The in-plane lattice constant a of bulk PtSe₂ was measured on crystals in earlier work, most likely by diffraction. It is tabulated in "Precise Layer-Dependent Electronic Structure of MBE-Grown PtSe₂" (2021, arXiv:2105.03334), where it serves to judge calculated cells; no method, temperature or error is given for it there. The same paper gives about 3.75 Å from tunnelling-microscope images of the first layer of a film on graphite at 77 K, with similar values up to six layers. The bulk value is the proper counterpart of a bulk calculation.

quantity, as the paper describes it  measured  unit  conditions  method  source
a = b of bulk                     3.727     Å     –           –       earlier work, as cited there

An experienced practitioner would go straight to r2SCAN+rVV10. The bonds within a layer largely fix a, but neighbouring layers also interact through their selenium atoms, so the functional must describe both. PBE tends to make bonds too long and has almost no dispersion, so the layers drift apart. A D3 term restores the attraction but leaves the long bonds. r2SCAN usually shortens the bonds, and rVV10 computes the dispersion from the density itself. A hybrid such as HSE06 would add exact exchange, which matters more for gaps than for lattice constants, at a much higher price; relaxations with HSE06 and optB86b-vdW were planned but did not finish in time.

For this three-atom cell the chosen level took about 24 minutes of CPU time on one core, over two relaxations. rev-vdW-DF2, a nonlocal functional of another family, checks how much the choice matters; its 13 minutes are not a resolved saving.

The program is VASP, and the run below is the final relaxation. METAGGA selects r2SCAN, LUSE_VDW, IVDW_NL and BPARAM switch on and tune rVV10, and ISIF = 3 frees cell and atoms together. In the output, check that the required accuracy was reached and that the external pressure is small; a is the length of the first direct lattice vector.

Input:

    === INCAR ===
    ALGO = Normal
    BPARAM = 11.95
    CPARAM = 0.0093
    EDIFF = 1E-7
    EDIFFG = -0.005
    ENCUT = 600
    IBRION = 2
    ISIF = 3
    ISMEAR = 0
    IVDW_NL = 2
    LASPH = T
    LCHARG = F
    LMIXTAU = T
    LREAL = F
    LUSE_VDW = T
    LWAVE = F
    METAGGA = R2SCAN
    NELM = 80
    NSW = 90
    PREC = Accurate
    SIGMA = 0.03
    === KPOINTS ===
    k-points
    0
    Gamma
      9 9 5
    === POSCAR ===
    PtSe2
    1.0
        3.7334899559     -0.0000000000     -0.0000000000
       -1.8667449779      3.2332971466      0.0000000000
        0.0000000000      0.0000000000      5.2719354269
      Pt              Se
         1     2
    Direct
         0.0000000000000000    0.0000000000000000    0.0000000000000000
         0.3333333332999970    0.6666666667000030    0.2467142289900422
         0.6666666667000030    0.3333333332999970    0.7532857710099579
    === PAW datasets ===
    Pt Se (PBE set)
    [the cell comes from an earlier relaxation]

Run as:

    mpirun -np 1 vasp_std > vasp.out

Output ([...] marks what is left out):

    --- OSZICAR ---
       1 F= -.81014403E+02 E0= -.81014336E+02  d E =-.810144E+02
       2 F= -.81014394E+02 E0= -.81014327E+02  d E =0.850741E-05
       3 F= -.81014405E+02 E0= -.81014338E+02  d E =-.204168E-05
    --- OUTCAR ---
    The static configuration has the point symmetry D_3d.
     Subroutine INISYM returns: Found 12 space group operations
     Found     50 irreducible k-points:
    [...]
      in kB        0.0672840      0.0672840      0.2266060      0.0000000     -0.0000000      0.0000000
      external PRESSURE =       0.1203913 kB  Pullay stress =       0.0000000 kB
    [...]
     VOLUME and BASIS-vectors are now :
      energy-cutoff  :      600.00
      volume of cell :       63.66
          direct lattice vectors                 reciprocal lattice vectors
         3.733784237  0.000000000 -0.000000000     0.267824796  0.154628718 -0.000000000
        -1.866892118  3.233552001  0.000000000    -0.000000000  0.309257436 -0.000000000
         0.000000000  0.000000000  5.272419226     0.000000000 -0.000000000  0.189666253
    [...]
     POSITION                                       TOTAL-FORCE (eV/Angst)
         -1.86689      3.23355      0.00000         0.000000     -0.000000      0.000000
         -0.00000      2.15570      1.30082         0.000000     -0.000000     -0.000854
          1.86689      1.07785      3.97160        -0.000000      0.000000      0.000854
    [...]
      FREE ENERGIE OF THE ION-ELECTRON SYSTEM (eV)
      free  energy   TOTEN  =       -81.0144045659 eV
      energy  without entropy=      -81.0142713557  energy(sigma->0) =      -81.01433796
    [...]
     reached required accuracy - stopping structural energy minimisation
    [...]

It took 5.5 min of wall time (5.5 min of CPU time) on 1 MPI rank of Intel Xeon 6975P-C (Granite Rapids), shared host; peak memory 0.38 GiB.

Its starting cell came from the relaxation shown next, which began from a deposited mineral cell with idealised selenium heights. VASP fixes the plane-wave basis at the start of a run, so a restart is needed once the volume has changed. Here it moved a by only 0.0003 Å.

Input:

    === INCAR ===
    ALGO = Normal
    BPARAM = 11.95
    CPARAM = 0.0093
    EDIFF = 1E-6
    EDIFFG = -0.01
    ENCUT = 600
    IBRION = 2
    ISIF = 3
    ISMEAR = 0
    IVDW_NL = 2
    LASPH = T
    LCHARG = F
    LMIXTAU = T
    LREAL = F
    LUSE_VDW = T
    LWAVE = F
    METAGGA = R2SCAN
    NELM = 80
    NSW = 90
    PREC = Accurate
    SIGMA = 0.03
    === KPOINTS ===
    k-points
    0
    Gamma
      9 9 5
    === POSCAR ===
    PtSe2
    1.0
        3.7240000000      0.0000000000      0.0000000000
       -1.8620000000      3.2250786037      0.0000000000
        0.0000000000      0.0000000000      5.0620000000
    Pt Se
    1 2
    Direct
        0.0000000000      0.0000000000      0.0000000000
        0.3333333333      0.6666666667      0.2500000000
        0.6666666667      0.3333333333      0.7500000000
    === PAW datasets ===
    Pt Se (PBE set)

Run as:

    mpirun -np 1 vasp_std > vasp.out

Printed output ([...] marks what is left out):

    --- OSZICAR ---
       1 F= -.80986476E+02 E0= -.80986409E+02  d E =-.809865E+02
       2 F= -.80942304E+02 E0= -.80942238E+02  d E =0.441717E-01
       3 F= -.81009184E+02 E0= -.81009118E+02  d E =-.227082E-01
    [...]
      12 F= -.81013732E+02 E0= -.81013665E+02  d E =-.281544E-03
      13 F= -.81013884E+02 E0= -.81013817E+02  d E =-.433525E-03
      14 F= -.81013888E+02 E0= -.81013821E+02  d E =-.437284E-03
    --- OUTCAR ---
    The static configuration has the point symmetry D_3d.
     Subroutine INISYM returns: Found 12 space group operations
     Found     50 irreducible k-points:
    [...]
      in kB        0.5091464      0.5091464      0.3597599      0.0000000      0.0000000      0.0000000
      external PRESSURE =       0.4593509 kB  Pullay stress =       0.0000000 kB
    [...]
     VOLUME and BASIS-vectors are now :
      energy-cutoff  :      600.00
      volume of cell :       63.64
          direct lattice vectors                 reciprocal lattice vectors
         3.733489956 -0.000000000 -0.000000000     0.267845906  0.154640906 -0.000000000
        -1.866744978  3.233297147  0.000000000     0.000000000  0.309281812 -0.000000000
         0.000000000  0.000000000  5.271935427     0.000000000 -0.000000000  0.189683659
    [...]
     POSITION                                       TOTAL-FORCE (eV/Angst)
          0.00000      0.00000      0.00000         0.000000     -0.000000      0.000000
         -0.00000      2.15553      1.30066         0.000000      0.000000      0.001640
          1.86674      1.07777      3.97127        -0.000000     -0.000000     -0.001640
    [...]
      FREE ENERGIE OF THE ION-ELECTRON SYSTEM (eV)
      free  energy   TOTEN  =       -81.0138877917 eV
      energy  without entropy=      -81.0137545816  energy(sigma->0) =      -81.01382119
    [...]
     reached required accuracy - stopping structural energy minimisation
    [...]

Time: 18 min of wall time (18 min of CPU time) on 1 MPI rank of Intel Xeon 6975P-C (Granite Rapids), shared host; peak memory 0.37 GiB.

Both levels are now set against the bulk value.

quantity                         level         computed  measured  computed − measured
in-plane lattice constant a (Å)  r2SCAN+rVV10  3.734     3.727     +0.007 (+0.2 %)
                                 rev-vdW-DF2   3.781               +0.054 (+1.4 %)

Both calculations have static nuclei and no spin-orbit coupling. Zero-point and thermal motion would lengthen the computed a by roughly 0.004 to 0.02 Å, which widens both misses. The effect of spin-orbit coupling is probably small, but only a relaxation that includes it would show its size.

The mesh deserves more suspicion. At both levels, and also with LDA, PBEsol and PBE+D3(BJ), the crystal came out metallic. That fits the paper, which describes the bulk as a semimetal, but mesh and smearing had been chosen for a semiconductor. The paper's own VASP calculations used a lower cutoff and, if its two stated meshes are swapped as they seem to be, a denser bulk mesh. They gave 3.759 Å with PBE and 3.775 Å with PBE+D3, probably with the same Becke–Johnson damping as here, to judge by the work cited for it and by its c of 4.802 Å. These lie 0.006 and 0.007 Å above the values listed below, as much as the whole r2SCAN+rVV10 miss, so that level's third decimal proves nothing. The PBE difference need not come from the mesh: that crystal has a gap here, and the paper's PBE layers lie closer, with c = 6.121 Å.

The rev-vdW-DF2 error looks too large for such causes and more probably comes from the functional, though no denser mesh was run to show it. The paper's optB88-vdW, a related functional, gave a still longer 3.803 Å. The paper calls its optimised constants in good agreement with experiment; that holds for its c of 5.110 Å, less so for a.

The other levels follow. All used 600 eV and a 9 × 9 × 5 mesh except the first, which had 300 eV and 5 × 5 × 3.

quantity                         level                       computed  measured  computed − measured
in-plane lattice constant a (Å)  PBE, coarse k mesh, 300 eV  3.780     3.727     +0.053 (+1.4 %)
                                 LDA                         3.744               +0.017 (+0.5 %)
                                 PBE                         3.753               +0.026 (+0.7 %)
                                 PBE+D3(BJ)                  3.768               +0.041 (+1.1 %)
                                 PBEsol                      3.758               +0.031 (+0.8 %)
                                 r2SCAN                      3.719               −0.008 (−0.2 %)

The coarse PBE run lies 0.027 Å above the finer one, but cutoff, mesh and the resulting layer spacing all differ, so it does not isolate the effect of the mesh. Plain r2SCAN is as near as r2SCAN+rVV10, on the other side, and would be the nearer of the two once the lengthening by nuclear motion is added. LDA is only about 0.01 Å longer than r2SCAN+rVV10. LDA would generally be expected to cost less, and so would each step of plain r2SCAN, though its two relaxations here took about 31 minutes of CPU time against 24 on the same type of processor. For a alone the choice has brought no clear gain in accuracy. Judged by the film value of about 3.75 Å, PBE, LDA and PBEsol would be nearest, but the calibration of such images is probably good to a percent or so at best.

The layer repeat c shows what a conceals. Bulk crystals have 5.07 ± 0.01 Å; the runs at 600 eV give 4.757 (LDA), 4.820 (PBE+D3(BJ)), 4.858 (PBEsol), 4.975 (rev-vdW-DF2), 5.272 (r2SCAN+rVV10), 5.811 (r2SCAN) and 6.384 Å (PBE). The good a of r2SCAN therefore belongs to a crystal whose layers have come apart, opening a gap of 0.75 eV where a semimetal is expected. Even with rVV10 they stay 4 % too far apart, and closing that gap would probably lengthen a, so some luck is involved. rev-vdW-DF2 comes nearest in c while missing a. The paper also gives 5.6 Å for the layer spacing, from step heights on the film, which among these would favour plain r2SCAN. The usual bulk value, as recalled, is about 5.1 Å, however, and apparent step heights also depend on the electronic structure of the terraces.

The setting that mattered most for a was METAGGA = R2SCAN. Going from PBE to r2SCAN shortens a by 0.034 Å, whether both lack dispersion or each has its own correction; adding the correction lengthens a by only 0.015 Å in either case. The r2SCAN layer repeat is about half an ångström shorter than PBE's without dispersion and about as much longer with it, and the correction itself shortens c by 0.54 Å for r2SCAN and 1.56 Å for PBE, so these steps mix the functional with the spacing.
